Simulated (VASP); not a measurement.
# GdIn (Pm-3m) in VASP: notebook

The runs below take GdIn through single point, with PBEsol.

Everything below comes from runs of VASP 6.6.1. Logs are shortened: lines on timing, memory, paths and dates and some standing lists are left out, and cuts for length are marked.

### Step 1. The cell of the first run

The structure is cubic, space group Pm-3m (No. 221). The conventional cell has a = 3.739 Å, b = 3.739 Å, c = 3.739 Å, α = 90.00°, β = 90.00°, γ = 90.00°. Gd (site symmetry m-3m) has 8 In at 3.24 Å and 6 Gd at 3.74 Å within 4.3 Å. In (site symmetry m-3m) has 8 Gd at 3.24 Å and 6 In at 3.74 Å within 4.3 Å.

### Step 2. Single point, PBEsol, collinear spin, ferromagnetic start

The input, INCAR:

```
SYSTEM = GdIn
PREC     = Accurate       ! precision mode
ENCUT    = 520            ! plane-wave cutoff, eV
EDIFF    = 1E-6           ! SCF threshold, eV
ISMEAR   = 1              ! smearing method
SIGMA    = 0.15           ! smearing width, eV
LREAL    = .FALSE.        ! projectors in reciprocal space
LASPH    = .TRUE.         ! aspherical terms in the spheres
NELM     = 150            ! most SCF steps
ALGO     = Normal         ! electronic algorithm
ISIF     = 2              ! what is computed and relaxed
LWAVE    = .FALSE.        ! write WAVECAR
LCHARG   = .FALSE.        ! write CHGCAR
ISPIN    = 2              ! spin polarisation
MAGMOM   = 4.9 0          ! initial moments
LORBIT   = 11             ! projections on sites
LMAXMIX  = 6              ! l up to which the mixer works
GGA      = PS             ! functional
NBANDS   = 26             ! bands
```

The input, KPOINTS:

```
Automatic mesh
0
G
  7 7 7
  0 0 0
```

The input, POSCAR:

```
GdIn
1.0
    3.7392593933      0.0000000000      0.0000000000
    0.0000000000      3.7392593933      0.0000000000
    0.0000000000      0.0000000000      3.7392593933
Gd In
1 1
Direct
    0.0000000000      0.0000000000      0.0000000000
    0.5000000000      0.5000000000      0.5000000000
```

Potentials or basis: VASP PAW PBE potentials, release 64 (Gd, In_d).

Command:

```
cat potpaw_PBE.64/Gd/POTCAR potpaw_PBE.64/In_d/POTCAR > POTCAR
mpirun -np 1 vasp_std > vasp.out
```

OUTCAR:

```text
SYSTEM = GdIn
   PREC = Accurate
   ENCUT = 520
   EDIFF = 1E-6
   ISMEAR = 1
   LREAL = .FALSE.
   LASPH = .TRUE.
   NELM = 150
   ISIF = 2
   ISPIN = 2
   LORBIT = 11
   GGA = PS

 ion  position               nearest neighbor table
   1  0.000  0.000  0.000-   2 3.24   2 3.24   2 3.24   2 3.24   2 3.24   2 3.24   2 3.24   2 3.24

   2  0.500  0.500  0.500-   1 3.24   1 3.24   1 3.24   1 3.24   1 3.24   1 3.24   1 3.24   1 3.24

  LATTYP: Found a simple cubic cell.
 ALAT       =     3.7392593933

  Lattice vectors:

 A1 = (   3.7392593933,   0.0000000000,   0.0000000000)
 A2 = (   0.0000000000,   3.7392593933,   0.0000000000)
 A3 = (   0.0000000000,   0.0000000000,   3.7392593933)

Analysis of symmetry for initial positions (statically):
=====================================================================
 Subroutine PRICEL returns:
 Original cell was already a primitive cell.

 Routine SETGRP: Setting up the symmetry group for a
 simple cubic supercell.

 Subroutine GETGRP returns: Found 48 space group operations
 (whereof 48 operations were pure point group operations)
 out of a pool of 48 trial point group operations.

The static configuration has the point symmetry O_h .

Analysis of symmetry for dynamics (positions and initial velocities):
=====================================================================
 Subroutine PRICEL returns:
 Original cell was already a primitive cell.

 Routine SETGRP: Setting up the symmetry group for a
 simple cubic supercell.

 Subroutine GETGRP returns: Found 48 space group operations
 (whereof 48 operations were pure point group operations)
 out of a pool of 48 trial point group operations.

The dynamic configuration has the point symmetry O_h .

Analysis of structural, dynamic, and magnetic symmetry:
=====================================================================
 Subroutine PRICEL returns:
 Original cell was already a primitive cell.

 Routine SETGRP: Setting up the symmetry group for a
 simple cubic supercell.

 Subroutine GETGRP returns: Found 48 space group operations
 (whereof 48 operations were pure point group operations)
 out of a pool of 48 trial point group operations.

The overall configuration has the point symmetry O_h .

 Subroutine INISYM returns: Found 48 space group operations
 (whereof 48 operations are pure point group operations),
 and found     1 'primitive' translations

----------------------------------------------------------------------------------------

                                     Primitive cell

  volume of cell :      52.2826

  direct lattice vectors                    reciprocal lattice vectors
     3.739259393  0.000000000  0.000000000     0.267432637  0.000000000  0.000000000
     0.000000000  3.739259393  0.000000000     0.000000000  0.267432637  0.000000000
     0.000000000  0.000000000  3.739259393     0.000000000  0.000000000  0.267432637

  length of vectors
     3.739259393  3.739259393  3.739259393     0.267432637  0.267432637  0.267432637

  position of ions in fractional coordinates (direct lattice)
     0.000000000  0.000000000  0.000000000
     0.500000000  0.500000000  0.500000000

  ion indices of the primitive-cell ions
   primitive index   ion index
                 1           1
                 2           2

----------------------------------------------------------------------------------------

 KPOINTS: Automatic mesh

Automatic generation of k-mesh.
 Grid dimensions read from file:
 generate k-points for:    7    7    7

 Generating k-lattice:

  Cartesian coordinates                     Fractional coordinates (reciprocal lattice)
     0.038204662  0.000000000  0.000000000     0.142857143  0.000000000  0.000000000
     0.000000000  0.038204662  0.000000000     0.000000000  0.142857143  0.000000000
     0.000000000  0.000000000  0.038204662     0.000000000  0.000000000  0.142857143

  Length of vectors
     0.038204662  0.038204662  0.038204662

  Shift w.r.t. Gamma in fractional coordinates (k-lattice)
     0.000000000  0.000000000  0.000000000

 Subroutine IBZKPT returns following result:
 ===========================================

 Found     20 irreducible k-points:

 Following reciprocal coordinates:
            Coordinates               Weight
  0.000000  0.000000  0.000000      1.000000
  0.142857  0.000000  0.000000      6.000000
  0.285714  0.000000  0.000000      6.000000
  0.428571  0.000000  0.000000      6.000000
  0.142857  0.142857  0.000000     12.000000
  0.285714  0.142857  0.000000     24.000000
[... 12 lines left out ...]
  0.428571  0.428571  0.285714     24.000000
  0.428571  0.428571  0.428571      8.000000
   k-points           NKPTS =     20   k-points in BZ     NKDIM =     20   number of bands    NBANDS=     26
   number of dos      NEDOS =    301   number of ions     NIONS =      2
   total plane-waves  NPLWV =  21952
   dimension x,y,z NGX =    28 NGY =   28 NGZ =   28
   dimension x,y,z NGXF=    56 NGYF=   56 NGZF=   56
   ions per type =               1   1
   NGX,Y,Z   is equivalent  to a cutoff of  12.45, 12.45, 12.45 a.u.
   NGXF,Y,Z  is equivalent  to a cutoff of  24.90, 24.90, 24.90 a.u.
 SYSTEM =  GdIn
   PREC   = accura    normal or accurate (medium, high low for compatibility)
   ISTART =      0    job   : 0-new  1-cont  2-samecut
   ICHARG =      2    charge: 1-file 2-atom 10-const
   ISPIN  =      2    spin polarized calculation?
   LNONCOLLINEAR =      F non collinear calculations
   LSORBIT =      F    spin-orbit coupling
   LASPH  =      T    aspherical Exc in radial PAW
   ENCUT  =  520.0 eV  38.22 Ry    6.18 a.u.   6.95  6.95  6.95*2*pi/ulx,y,z
   NELM   =    150;   NELMIN=  2; NELMDL= -5     # of ELM steps
   EDIFF  = 0.1E-05   stopping-criterion for ELM
   LREAL  =      F    real-space projection
   EDIFFG = 0.1E-04   stopping-criterion for IOM
   NSW    =      0    number of steps for IOM
   IBRION =     -1    ionic relax: 0-MD 1-quasi-New 2-CG
   NFREE  =      0    steps in history (QN), initial steepest desc. (CG)
   ISIF   =      2    stress and relaxation
   ISYM   =      2    0-nonsym 1-usesym 2-fastsym
   POTIM  = 0.5000    time-step for ionic-motion
   TEBEG  =    0.0;   TEEND  =   0.0 temperature during run
   PSTRESS=    0.0 pullay stress
   NELECT =      31.0000    total number of electrons
   NUPDOWN=      -1.0000    fix difference up-down
   EMIN   =  10.00;   EMAX   =-10.00  energy-range for DOS
   EFERMI =   0.00;   METHOD = LEGACY
   ISMEAR =     1;   SIGMA  =   0.15  broadening in eV -4-tet -1-fermi 0-gaus
   EFERMI_NEDOS =   21; number of points for ismear=-14 and -15
   IALGO  =     38    algorithm
   IMIX   =      4    mixing-type and parameters
     AMIX     =   0.40;   BMIX     =  1.00
     AMIX_MAG =   1.60;   BMIX_MAG =  1.00
  volume/ion in A,a.u.               =      26.14       176.41
  Fermi-wavevector in a.u.,A,eV,Ry     =   1.375339  2.599014 25.736206  1.891558
  Thomas-Fermi vector in A             =   2.500684
   LORBIT       =     11    0 simple, 1 ext, 2 COOP (PROOUT), +10 PAW based schemes
   GGA     = PS    functional components
   LHFCALC =     F    Hartree Fock is set to
   AEXX    =    0.0000 exact exchange contribution
   IVDW    =     0    specifies the selected vdW correction
   LEPSILON=     F    determine dielectric tensor
   LRPA    =     F    only Hartree local field effects (RPA)
 spin polarized calculation
 Methfessel and Paxton  Order N= 1 SIGMA  =   0.15
  energy-cutoff  :      520.00
  volume of cell :       52.28
 maximum number of plane-waves:      1418
 NGX is ok and might be reduce to    28
   NGX = 13   NGY = 13   NGZ = 13

 number of electron      30.9999991 magnetization       7.1205910

 Free energy of the ion-electron system (eV)
  ---------------------------------------------------
  ext. energy  EPLUGINS =         0.00000000
  ---------------------------------------------------
  free energy    TOTEN  =       -16.08912984 eV

  energy without entropy =      -16.09242267  energy(sigma->0) =      -16.09022745

 E-fermi :   5.8318     XC(G=0): -10.8345

 val. band max:        5.8107950099   @ k =   0.4286   0.4286   0.0000
 cond. band min:       5.8510597478   @ k =   0.2857   0.1429   0.0000
 fundamental gap:      0.0402647379
 Fermi energy:         5.8317868304

 spin component 1

 k-point     1 :       0.0000    0.0000    0.0000
  band No.  band energies     occupation
      1     -39.3650      1.00000
      2     -16.6755      1.00000
      3     -16.6755      1.00000
      4     -16.6755      1.00000
      5      -8.4680      1.00000
      6      -8.4680      1.00000
[... 18 lines left out ...]
     25       9.4661      0.00000
     26      12.5717      0.00000

 k-point     2 :       0.1429    0.0000    0.0000
  band No.  band energies     occupation
      1     -39.3624      1.00000
      2     -16.7345      1.00000
      3     -16.6716      1.00000
      4     -16.6716      1.00000
      5      -8.4649      1.00000
      6      -8.4405      1.00000
[... 18 lines left out ...]
     25      10.8478      0.00000
     26      13.6221      0.00000

 k-point     3 :       0.2857    0.0000    0.0000
  band No.  band energies     occupation
      1     -39.3565      1.00000
      2     -16.8639      1.00000
      3     -16.6628      1.00000
      4     -16.6628      1.00000
      5      -8.4581      1.00000
      6      -8.3845      1.00000
[... 456 lines left out ...]
 k-point    19 :       0.4286    0.4286    0.2857
  band No.  band energies     occupation
      1     -39.3312      1.00000
      2     -16.9012      1.00000
      3     -16.9003      1.00000
      4     -16.7985      1.00000
      5      -8.4441      1.00000
      6      -8.4174      1.00000
[... 18 lines left out ...]
     25      12.3465      0.00000
     26      14.1408      0.00000

 k-point    20 :       0.4286    0.4286    0.4286
  band No.  band energies     occupation
      1     -39.3267      1.00000
      2     -16.8915      1.00000
      3     -16.8915      1.00000
      4     -16.8914      1.00000
      5      -8.4262      1.00000
      6      -8.4145      1.00000
[... 18 lines left out ...]
     25      11.8161      0.00000
     26      13.6864      0.00000
 Fermi energy:         5.8317868304

 spin component 2

 k-point     1 :       0.0000    0.0000    0.0000
  band No.  band energies     occupation
      1     -36.2423      1.00000
      2     -14.4109      1.00000
      3     -14.4109      1.00000
      4     -14.4109      1.00000
      5      -8.4809      1.00000
      6      -8.4809      1.00000
[... 18 lines left out ...]
     25      10.4686      0.00000
     26      13.2125      0.00000

 k-point     2 :       0.1429    0.0000    0.0000
  band No.  band energies     occupation
      1     -36.2389      1.00000
      2     -14.4878      1.00000
      3     -14.4066      1.00000
      4     -14.4066      1.00000
      5      -8.4781      1.00000
      6      -8.4527      1.00000
[... 18 lines left out ...]
     25      11.5658      0.00000
     26      14.2251      0.00000

 k-point     3 :       0.2857    0.0000    0.0000
  band No.  band energies     occupation
      1     -36.2313      1.00000
      2     -14.6548      1.00000
      3     -14.3968      1.00000
      4     -14.3968      1.00000
      5      -8.4716      1.00000
      6      -8.3894      1.00000
[... 456 lines left out ...]
 k-point    19 :       0.4286    0.4286    0.2857
  band No.  band energies     occupation
      1     -36.1986      1.00000
      2     -14.6949      1.00000
      3     -14.6937      1.00000
      4     -14.5661      1.00000
      5      -8.4444      1.00000
      6      -8.4154      1.00000
[... 18 lines left out ...]
     25      13.3982      0.00000
     26      15.0132      0.00000

 k-point    20 :       0.4286    0.4286    0.4286
  band No.  band energies     occupation
      1     -36.1928      1.00000
      2     -14.6840      1.00000
      3     -14.6840      1.00000
      4     -14.6828      1.00000
      5      -8.4202      1.00000
      6      -8.4051      1.00000
[... 18 lines left out ...]
     25      12.9879      0.00000
     26      14.6111      0.00000

------------------------ aborting loop because EDIFF is reached ----------------------------------------

  FORCE on cell =-STRESS in cart. coord.  units (eV):
  Direction    XX          YY          ZZ          XY          YZ          ZX
  --------------------------------------------------------------------------------------
  -------------------------------------------------------------------------------------
  Total        0.0365302      0.0365302      0.0365302      0.0000000      0.0000000     -0.0000000
  in kB        1.1194532      1.1194532      1.1194532      0.0000000      0.0000000     -0.0000000
  external PRESSURE =       1.1194532 kB  Pullay stress =       0.0000000 kB

 VOLUME and BASIS-vectors are now :
 -----------------------------------------------------------------------------
  energy-cutoff  :      520.00
  volume of cell :       52.28
      direct lattice vectors                 reciprocal lattice vectors
     3.739259393  0.000000000  0.000000000     0.267432637  0.000000000  0.000000000
     0.000000000  3.739259393  0.000000000     0.000000000  0.267432637  0.000000000
     0.000000000  0.000000000  3.739259393     0.000000000  0.000000000  0.267432637

 POSITION                                       TOTAL-FORCE (eV/Angst)
 -----------------------------------------------------------------------------------
      0.00000      0.00000      0.00000         0.000000      0.000000      0.000000
      1.86963      1.86963      1.86963         0.000000      0.000000      0.000000
 -----------------------------------------------------------------------------------
    total drift:                                0.000000      0.000000      0.000000

  FREE ENERGIE OF THE ION-ELECTRON SYSTEM (eV)
  ---------------------------------------------------
  free  energy   TOTEN  =       -16.0891298368 eV

  energy  without entropy=      -16.0924226711  energy(sigma->0) =      -16.09022745

 total charge

# of ion       s       p       d       f       tot
--------------------------------------------------
    1        2.036   5.578   0.561   7.030  15.205
    2        0.930   0.752   9.830   0.000  11.512
--------------------------------------------------
tot          2.966   6.329  10.391   7.030  26.717

 magnetization (x)

# of ion       s       p       d       f       tot
--------------------------------------------------
    1       -0.001  -0.068   0.136   6.758   6.825
    2       -0.022  -0.026   0.003   0.000  -0.045
--------------------------------------------------
tot         -0.023  -0.094   0.139   6.758   6.779
```

It took 1.8 min on 1 thread of AMD EPYC 7R43 (Zen 3), shared host; peak memory 0.18 GiB.

What came out:

| Property | Result |
| --- | --- |
| Free energy | -16.0891 eV |
| Pressure | 0.1 GPa |
| Net moment | 7.12 μB per cell |
| Site moments | Gd +6.83; In -0.04 μB |
| Valence electrons inside the program's atomic spheres | Gd 15.21; In 11.51 |

Caveat: the PAW data sets were made with another functional, which shifts forces and pressure a little; spin-orbit coupling is left out, which moves the levels of the heavy elements; semilocal functionals describe open f shells poorly, which spoils levels, moments and volumes.

### Step 3. Single point, PBEsol, collinear spin, ferromagnetic start

This run uses another cell than the first one, of 28.09 Å³/atom.

The input, INCAR:

```
SYSTEM = GdIn
  PREC = Accurate
  ENCUT = 520
  EDIFF = 1E-6
  ISMEAR = 1
  SIGMA = 0.15
  LREAL = .FALSE.
  LASPH = .TRUE.
  NELM = 150
  ALGO = Normal
  ISIF = 2
  LWAVE = .FALSE.
  LCHARG = .TRUE.
  ISPIN = 2
  MAGMOM = 4.9 0
  LORBIT = 11
  LMAXMIX = 6
  GGA = PS
  LELF = .TRUE.
  LVHAR = .TRUE.
  NBANDS = 26
```

KPOINTS is that of step 2.

The input, POSCAR:

```
GdIn
1.0
    3.8300000000      0.0000000000      0.0000000000
    0.0000000000      3.8300000000      0.0000000000
    0.0000000000      0.0000000000      3.8300000000
Gd In
1 1
Direct
    0.0000000000      0.0000000000      0.0000000000
    0.5000000000      0.5000000000      0.5000000000
```

Potentials or basis: VASP PAW PBE potentials, release 64 (Gd, In_d).

Command:

```
cat potpaw_PBE.64/Gd/POTCAR potpaw_PBE.64/In_d/POTCAR > POTCAR
mpirun -np 1 vasp_std > vasp.out
```

Run time: 2.1 min. Hardware: 1 thread of AMD EPYC 7R43 (Zen 3), shared host; peak memory 0.18 GiB.

The run converged. Its results:

| Property | Result |
| --- | --- |
| Free energy | -16.0436 eV |
| Pressure | -3.4 GPa |
| Net moment | 7.15 μB per cell |
| Site moments | Gd +6.82; In -0.04 μB |
| Valence electrons inside the program's atomic spheres | Gd 15.17; In 11.46 |

Levels at points of the mesh, in eV from the Fermi level:
Spin up:
```
           k point  band 16  band 17  band 18  band 19  band 20  band 21  band 22  band 23
(0.00, 0.00, 0.00)    -4.73    -4.68    -0.59    -0.59     3.08     3.08     3.08     3.38
```
Spin down:
| k point | band 10 | band 11 | band 12 | band 13 | band 14 | band 15 |
| --- | --- | --- | --- | --- | --- | --- |
| (0.00, 0.00, 0.00) | -7.67 | 0.20 | 0.20 | 0.36 | 0.36 | 0.36 |

Caveat: the cell stands under tension; the PAW data sets were made with another functional, which shifts forces and pressure a little; spin-orbit coupling is left out, which moves the levels of the heavy elements; semilocal functionals describe open f shells poorly, which spoils levels, moments and volumes.
